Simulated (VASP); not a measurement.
# Band-edge properties of Se, part 4 of 10

The runs below take Se at its given cell and follow the band edges through several levels. The start is a cell from a database of measured crystal structures.

VASP 6.6.1, plane waves and PAW; the level of theory is named at each step.

So far, least gap on mesh and path (eV): step 3 (bands on a dense mesh, PBE) 0.965; step 5 (bands with spin-orbit coupling, PBE, spin-orbit coupling) 0.920.

## Step 7: Dielectric tensor, Born charges and zone-centre modes

This step: PBE; plane waves and PAW (Se) (VASP 6.6.1).

Perturbation theory gives the screening, the Born charges and the zone-centre modes; it wants a tight threshold.

File INCAR:

```
SYSTEM = Se
PREC = Accurate
ENCUT = 400
EDIFF = 1E-08
NELM = 100
ISMEAR = 0
SIGMA = 0.02
LREAL = .FALSE.
ALGO = Normal
GGA = PE
NBANDS = 15
LORBIT = 11
LWAVE = .FALSE.
LCHARG = .FALSE.
KPAR = 4
IBRION = 8
LEPSILON = .TRUE.
```

File POSCAR:

```
Se
1.0
    4.3551700620      0.0000000000      0.0000000000
   -2.1775850310      3.7716879110      0.0000000000
    0.0000000000      0.0000000000      4.9494500000
Se
3
Direct
    0.2329604053      0.0000000000      0.1666666670
    0.0000000000      0.2329604053      0.8333333330
    0.7670395947      0.7670395947      0.5000000000
```

File KPOINTS:

```
Automatic mesh
0
Gamma
10 10 8
0 0 0
```

The projector-augmented-wave data sets are Se (PBE family, release 64).

Started as:

```console
$ mpirun -np 4 vasp_std
```

Log:

```text
[... set-up lines as in an earlier step ...]
 entering main loop
       N       E                     dE             d eps       ncg     rms          rms(c)
DAV:   1     0.731850170660E+02    0.73185E+02   -0.62887E+03  2820   0.810E+02
DAV:   2    -0.592584621642E+01   -0.79111E+02   -0.75448E+02  3704   0.148E+02
DAV:   3    -0.105265923546E+02   -0.46007E+01   -0.45833E+01  3317   0.411E+01
DAV:   4    -0.105585736231E+02   -0.31981E-01   -0.31972E-01  3821   0.413E+00
DAV:   5    -0.105588080095E+02   -0.23439E-03   -0.23438E-03  3443   0.343E-01    0.670E+00
DAV:   6    -0.104917423504E+02    0.67066E-01   -0.38360E-02  3618   0.128E+00    0.412E+00
DAV:   7    -0.104695818902E+02    0.22160E-01   -0.75361E-02  3422   0.177E+00    0.200E-01
DAV:   8    -0.104689951207E+02    0.58677E-03   -0.89199E-03  3156   0.597E-01    0.106E-01
DAV:   9    -0.104691194195E+02   -0.12430E-03   -0.29721E-04  3940   0.116E-01    0.308E-02
DAV:  10    -0.104691537424E+02   -0.34323E-04   -0.50228E-05  3443   0.489E-02    0.752E-03
DAV:  11    -0.104691567921E+02   -0.30497E-05   -0.77497E-06  3870   0.171E-02    0.353E-03
DAV:  12    -0.104691566337E+02    0.15849E-06   -0.16393E-06  3625   0.832E-03    0.196E-03
DAV:  13    -0.104691566356E+02   -0.19738E-08   -0.25447E-07  3912   0.295E-03    0.444E-04
DAV:  14    -0.104691566454E+02   -0.97284E-08   -0.18742E-08  3347   0.873E-04
   1 F= -.10469157E+02 E0= -.10469157E+02  d E =-.121589E-32
 Linear response reoptimize wavefunctions to high precision
DAV:   1    -0.104691566596E+02   -0.14201E-07   -0.96439E-10  3083   0.192E-04
DAV:   2    -0.104691566595E+02    0.52296E-11   -0.89403E-11  2173   0.642E-05
 Linear response G [H, r] |phi>, progress :
  Direction:   1
       N       E                     dE             d eps       ncg     rms
RMM:   1    -0.838557582360E+02   -0.83856E+02    0.14102E+02  7204   0.747E+01
RMM:   2    -0.770296009485E+02    0.68262E+01   -0.11618E+01  4765   0.205E+01
RMM:   3    -0.771593592060E+02   -0.12976E+00   -0.20142E-01  4898   0.227E+00
RMM:   4    -0.771605813368E+02   -0.12221E-02   -0.55015E-03  5053   0.370E-01
RMM:   5    -0.771606209002E+02   -0.39563E-04   -0.20559E-04  5052   0.554E-02
RMM:   6    -0.771606162017E+02    0.46985E-05   -0.34824E-06  5131   0.105E-02
RMM:   7    -0.771606169539E+02   -0.75217E-06   -0.43887E-06  5077   0.202E-03
RMM:   8    -0.771606167401E+02    0.21380E-06   -0.36038E-07  4648   0.656E-04
RMM:   9    -0.771606167460E+02   -0.59403E-08    0.52888E-06  3761   0.402E-04
RMM:  10    -0.771606167339E+02    0.12090E-07    0.45609E-05  3086   0.366E-04
RMM:  11    -0.771606166580E+02    0.75980E-07    0.24684E-05  2826   0.365E-04
RMM:  12    -0.771606166444E+02    0.13612E-07   -0.53208E-06  2423   0.364E-04
RMM:  13    -0.771606166809E+02   -0.36556E-07    0.56799E-06  2156   0.364E-04
 Linear response G [H, r] |phi>, progress :
  Direction:   2
       N       E                     dE             d eps       ncg     rms
RMM:   1    -0.777760924984E+02   -0.77776E+02    0.17112E+02  7134   0.739E+01
RMM:   2    -0.723172342857E+02    0.54589E+01   -0.10558E+01  4800   0.197E+01
RMM:   3    -0.724458232121E+02   -0.12859E+00   -0.17721E-01  4949   0.216E+00
RMM:   4    -0.724472236939E+02   -0.14005E-02   -0.51233E-03  5058   0.358E-01
RMM:   5    -0.724472553690E+02   -0.31675E-04   -0.17916E-04  5073   0.545E-02
RMM:   6    -0.724472530952E+02    0.22738E-05   -0.11036E-05  5118   0.105E-02
RMM:   7    -0.724472526210E+02    0.47420E-06   -0.21398E-07  5053   0.207E-03
RMM:   8    -0.724472524236E+02    0.19733E-06    0.22835E-06  4658   0.702E-04
RMM:   9    -0.724472525461E+02   -0.12247E-06    0.36389E-06  3681   0.437E-04
RMM:  10    -0.724472525306E+02    0.15501E-07    0.12961E-05  3115   0.403E-04
RMM:  11    -0.724472524696E+02    0.60984E-07    0.14188E-05  2813   0.401E-04
RMM:  12    -0.724472525454E+02   -0.75806E-07    0.31490E-06  2426   0.403E-04
 Linear response G [H, r] |phi>, progress :
  Direction:   3
       N       E                     dE             d eps       ncg     rms
RMM:   1    -0.955706806844E+02   -0.95571E+02   -0.47585E+01  7278   0.715E+01
RMM:   2    -0.744248756768E+02    0.21146E+02   -0.14617E+01  4783   0.213E+01
RMM:   3    -0.743975031430E+02    0.27373E-01   -0.27072E-01  4830   0.242E+00
RMM:   4    -0.743960626383E+02    0.14405E-02   -0.80593E-03  5023   0.398E-01
RMM:   5    -0.743959001813E+02    0.16246E-03   -0.31870E-04  5053   0.593E-02
RMM:   6    -0.743959006571E+02   -0.47580E-06   -0.16176E-04  5097   0.113E-02
RMM:   7    -0.743958843917E+02    0.16265E-04    0.72029E-06  5062   0.205E-03
RMM:   8    -0.743958861463E+02   -0.17546E-05   -0.89923E-06  4810   0.612E-04
RMM:   9    -0.743958853130E+02    0.83329E-06    0.10506E-05  3765   0.340E-04
RMM:  10    -0.743958850854E+02    0.22761E-06    0.19180E-05  2986   0.308E-04
RMM:  11    -0.743958849996E+02    0.85787E-07   -0.10263E-05  2731   0.308E-04
RMM:  12    -0.743958852148E+02   -0.21520E-06   -0.14844E-05  2346   0.308E-04
RMM:  13    -0.743958849594E+02    0.25538E-06    0.33591E-05  2090   0.308E-04
 Linear response to external field (no local field effect), progress :
  Direction:   1
       N       E                     dE             d eps       ncg     rms          rms(c)
RMM:   1    -0.262860398364E+01   -0.26286E+01   -0.16502E+01  6332   0.539E+00
RMM:   2    -0.287276381247E+01   -0.24416E+00   -0.56045E-02  4751   0.115E+00
RMM:   3    -0.287375810565E+01   -0.99429E-03   -0.13610E-03  4759   0.124E-01
RMM:   4    -0.287378659166E+01   -0.28486E-04   -0.32785E-05  4946   0.205E-02
RMM:   5    -0.287378724704E+01   -0.65538E-06   -0.65705E-07  4859   0.305E-03
RMM:   6    -0.287378731477E+01   -0.67729E-07    0.16649E-07  4475   0.536E-04
RMM:   7    -0.287378732990E+01   -0.15136E-07    0.76850E-08  3362   0.118E-04
RMM:   8    -0.287378733392E+01   -0.40198E-08    0.19570E-07  2836   0.616E-05
RMM:   9    -0.287378733170E+01    0.22250E-08    0.12352E-06  2918   0.561E-05
RMM:  10    -0.287378733139E+01    0.30819E-09    0.55200E-07  2578   0.559E-05
RMM:  11    -0.287378733209E+01   -0.70209E-09    0.78349E-07  2100   0.561E-05
 change of polarisation eV/A/(eV/A) component  1 :     5.748    -0.731    -0.467
 dielectric tensor                  component  1 :    13.792    -1.627    -1.039
 Linear response to external field (no local field effect), progress :
  Direction:   2
       N       E                     dE             d eps       ncg     rms          rms(c)
RMM:   1    -0.197239327105E+01   -0.19724E+01   -0.11352E+01  6358   0.503E+00
RMM:   2    -0.213094304220E+01   -0.15855E+00   -0.46234E-02  4824   0.109E+00
[...]
RMM:   5    -0.228930790180E+01   -0.56434E-01   -0.15031E-02 11661   0.638E-01    0.160E-01
RMM:   6    -0.231055271784E+01   -0.21245E-01   -0.93686E-04 11774   0.177E-01    0.360E-02
RMM:   7    -0.231207327022E+01   -0.15206E-02   -0.71597E-05 12206   0.398E-02    0.141E-02
RMM:   8    -0.231348787243E+01   -0.14146E-02   -0.28308E-05 11343   0.230E-02    0.199E-03
RMM:   9    -0.231363398665E+01   -0.14611E-03    0.14645E-05 12572   0.385E-03    0.106E-03
RMM:  10    -0.231369097469E+01   -0.56988E-04    0.95977E-07 12066   0.179E-03    0.268E-04
RMM:  11    -0.231369056437E+01    0.41032E-06    0.13209E-06 12471   0.518E-04    0.742E-05
RMM:  12    -0.231369404672E+01   -0.34823E-05    0.13162E-07 10911   0.149E-04    0.270E-05
RMM:  13    -0.231369383405E+01    0.21267E-06    0.95104E-07  8232   0.833E-05    0.506E-06
 change of polarisation eV/A/(eV/A) component  1 :     4.337    -0.256    -0.028
 dielectric tensor                  component  1 :    10.653    -0.570    -0.062
 Linear response to external field, progress :
  Direction:   2
       N       E                     dE             d eps       ncg     rms          rms(c)
RMM:   1    -0.230167539824E+01   -0.23017E+01   -0.13939E+01 27077   0.519E+00
RMM:   2    -0.250183414904E+01   -0.20016E+00   -0.51764E-02 20566   0.112E+00    0.340E+00
RMM:   3    -0.221212274961E+01    0.28971E+00   -0.45795E-01 20666   0.272E+00    0.148E+00
RMM:   4    -0.223274209860E+01   -0.20619E-01   -0.24954E-02 21110   0.785E-01    0.792E-01
RMM:   5    -0.228923731822E+01   -0.56495E-01   -0.14512E-02 20787   0.639E-01    0.160E-01
RMM:   6    -0.231050578838E+01   -0.21268E-01   -0.73435E-04 20995   0.177E-01    0.359E-02
RMM:   7    -0.231204280423E+01   -0.15370E-02   -0.47903E-05 21794   0.398E-02    0.141E-02
RMM:   8    -0.231345273675E+01   -0.14099E-02   -0.20869E-05 20210   0.229E-02    0.199E-03
RMM:   9    -0.231360228858E+01   -0.14955E-03   -0.39428E-06 22525   0.388E-03    0.105E-03
RMM:  10    -0.231365954539E+01   -0.57257E-04   -0.54357E-07 21452   0.179E-03    0.265E-04
RMM:  11    -0.231365876618E+01    0.77922E-06    0.45308E-06 22265   0.508E-04    0.780E-05
RMM:  12    -0.231366249904E+01   -0.37329E-05    0.78712E-07 19750   0.160E-04    0.265E-05
RMM:  13    -0.231366232022E+01    0.17882E-06    0.14471E-06 14957   0.818E-05    0.614E-06
 change of polarisation eV/A/(eV/A) component  2 :    -0.000     4.337     0.000
 dielectric tensor                  component  2 :    -0.000    10.653     0.001
 Linear response to external field, progress :
  Direction:   3
       N       E                     dE             d eps       ncg     rms          rms(c)
RMM:   1    -0.328314160147E+01   -0.32831E+01   -0.21568E+01  9109   0.595E+00
RMM:   2    -0.351057242763E+01   -0.22743E+00   -0.79903E-02  7100   0.128E+00    0.309E+00
RMM:   3    -0.335159796957E+01    0.15897E+00   -0.13846E-01  7149   0.191E+00    0.154E+00
RMM:   4    -0.343776827041E+01   -0.86170E-01   -0.99097E-02  7132   0.169E+00    0.265E-01
RMM:   5    -0.347626206239E+01   -0.38494E-01   -0.34133E-03  7175   0.381E-01    0.512E-02
RMM:   6    -0.347798317817E+01   -0.17211E-02   -0.44325E-05  7171   0.447E-02    0.344E-02
RMM:   7    -0.348129717202E+01   -0.33140E-02   -0.50841E-05  7124   0.499E-02    0.350E-03
RMM:   8    -0.348143219003E+01   -0.13502E-03    0.39299E-07  7595   0.510E-03    0.199E-03
RMM:   9    -0.348152149817E+01   -0.89308E-04    0.45972E-06  7118   0.375E-03    0.302E-04
RMM:  10    -0.348151393231E+01    0.75659E-05    0.17472E-06  7677   0.591E-04    0.138E-04
RMM:  11    -0.348151517999E+01   -0.12477E-05   -0.85365E-07  6643   0.304E-04    0.253E-05
RMM:  12    -0.348151421532E+01    0.96467E-06    0.63716E-08  5430   0.766E-05    0.146E-05
RMM:  13    -0.348151330245E+01    0.91287E-06   -0.37524E-09  3242   0.546E-05    0.336E-06
 change of polarisation eV/A/(eV/A) component  3 :     0.022    -0.449     6.516
 dielectric tensor                  component  3 :     0.049    -0.999    15.503
 Linear response DOF=           3
 Linear response progress:
  Degree of freedom:   1/  3
       N       E                     dE             d eps       ncg     rms          rms(c)
RMM:   1    -0.830177054087E-01   -0.83018E-01    0.40528E-02 15373   0.153E+00
RMM:   2    -0.800899561512E-01    0.29277E-02   -0.27132E-03 10734   0.312E-01    0.115E-01
RMM:   3    -0.799893407069E-01    0.10062E-03   -0.57570E-05 11790   0.465E-02    0.680E-02
RMM:   4    -0.799351081755E-01    0.54233E-04   -0.45075E-05 11863   0.421E-02    0.121E-02
RMM:   5    -0.799282985898E-01    0.68096E-05   -0.33871E-07 12147   0.557E-03    0.363E-03
RMM:   6    -0.799229088823E-01    0.53897E-05   -0.47186E-07 12054   0.287E-03    0.461E-04
RMM:   7    -0.799227118035E-01    0.19708E-06   -0.44933E-08 12326   0.607E-04    0.150E-04
RMM:   8    -0.799226593622E-01    0.52441E-07   -0.95623E-09 12208   0.208E-04    0.399E-05
RMM:   9    -0.799227135681E-01   -0.54206E-07   -0.42431E-09 12287   0.702E-05    0.189E-05
RMM:  10    -0.799227406427E-01   -0.27075E-07   -0.31939E-09 11897   0.361E-05    0.471E-06
RMM:  11    -0.799227420820E-01   -0.14393E-08   -0.27959E-09 12362   0.186E-05    0.122E-06
 first order change of Fermi-energy   0.50034E+00
 force on displaced ion       1 direction 1 :  -6.803   0.000   0.000
 Born effective charge ion    1 direction 1 :   1.073   0.000   0.000
 Linear response progress:
  Degree of freedom:   2/  3
       N       E                     dE             d eps       ncg     rms          rms(c)
RMM:   1    -0.855477435566E-01   -0.85548E-01    0.35988E-02 27411   0.151E+00
RMM:   2    -0.830998108028E-01    0.24479E-02   -0.27517E-03 19227   0.304E-01    0.880E-02
RMM:   3    -0.829319124588E-01    0.16790E-03   -0.10139E-04 21065   0.531E-02    0.498E-02
RMM:   4    -0.828984198976E-01    0.33493E-04   -0.62998E-05 21404   0.441E-02    0.872E-03
RMM:   5    -0.829287422289E-01   -0.30322E-04   -0.26047E-07 21574   0.718E-03    0.325E-03
RMM:   6    -0.829493492750E-01   -0.20607E-04   -0.62142E-07 21390   0.377E-03    0.785E-04
RMM:   7    -0.829498216776E-01   -0.47240E-06   -0.25975E-08 22035   0.876E-04    0.327E-04
RMM:   8    -0.829495173225E-01    0.30436E-06    0.14327E-07 21096   0.535E-04    0.838E-05
RMM:   9    -0.829494139714E-01    0.10335E-06    0.88287E-08 20680   0.165E-04    0.171E-05
RMM:  10    -0.829494056390E-01    0.83325E-08    0.50217E-08 22183   0.565E-05    0.877E-06
 first order change of Fermi-energy  -0.10216E-01
 force on displaced ion       1 direction 2 :   0.004  -3.363   1.529
 Born effective charge ion    1 direction 2 :  -0.000  -1.069  -0.975
 Linear response progress:
  Degree of freedom:   3/  3
       N       E                     dE             d eps       ncg     rms          rms(c)
RMM:   1    -0.914651928261E-01   -0.91465E-01    0.39895E-02 28622   0.158E+00
RMM:   2    -0.864391486126E-01    0.50260E-02   -0.38475E-03 19154   0.368E-01    0.137E-01
RMM:   3    -0.863239812343E-01    0.11517E-03   -0.23215E-04 21113   0.698E-02    0.749E-02
RMM:   4    -0.863172897791E-01    0.66915E-05   -0.23701E-05 21327   0.273E-02    0.338E-02
RMM:   5    -0.863294580487E-01   -0.12168E-04   -0.10327E-05 21165   0.184E-02    0.460E-03
RMM:   6    -0.863150945947E-01    0.14363E-04   -0.30239E-07 21463   0.493E-03    0.102E-03
RMM:   7    -0.863164836981E-01   -0.13891E-05    0.19519E-07 22129   0.115E-03    0.356E-04
RMM:   8    -0.863182251670E-01   -0.17415E-05    0.13045E-08 21041   0.635E-04    0.112E-04
RMM:   9    -0.863182707045E-01   -0.45538E-07    0.55105E-08 21068   0.202E-04    0.256E-05
RMM:  10    -0.863183057641E-01   -0.35060E-07   -0.15429E-08 22209   0.622E-05    0.982E-06
RMM:  11    -0.863183547191E-01   -0.48955E-07    0.34597E-09 21970   0.288E-05    0.230E-06
RMM:  12    -0.863183494669E-01    0.52522E-08    0.49052E-10 21538   0.128E-05    0.130E-06
 first order change of Fermi-energy  -0.21673E-01
 force on displaced ion       1 direction 3 :  -0.003   1.529  -8.153
 Born effective charge ion    1 direction 3 :   0.000  -0.551  -0.000
 Born effective charges drift removed
 Linear response finished
```

Elapsed: 3.4 min, on 4 MPI ranks of Intel Xeon 6975P-C (Granite Rapids), shared host; peak memory 3 GiB; 13 min of CPU time.

(Part 4 of 10 ends here.)

[Lines on the potential files, build, host, timing and source positions are cut from VASP's logs without a mark.]

[Logs are printed without paths, hosts, clocks, repeated set-up lines and the standing remarks that a program may print on its own settings, such as how far it seeks lower states.]

[Hosts, paths, dates, database ids (printed as entryN), source tags and the programs' standing remarks are cut or masked in the printed files.]

[In band tables of VASP the shares of atoms and orbitals are scaled to a sum of 1 inside the atoms' spheres.]
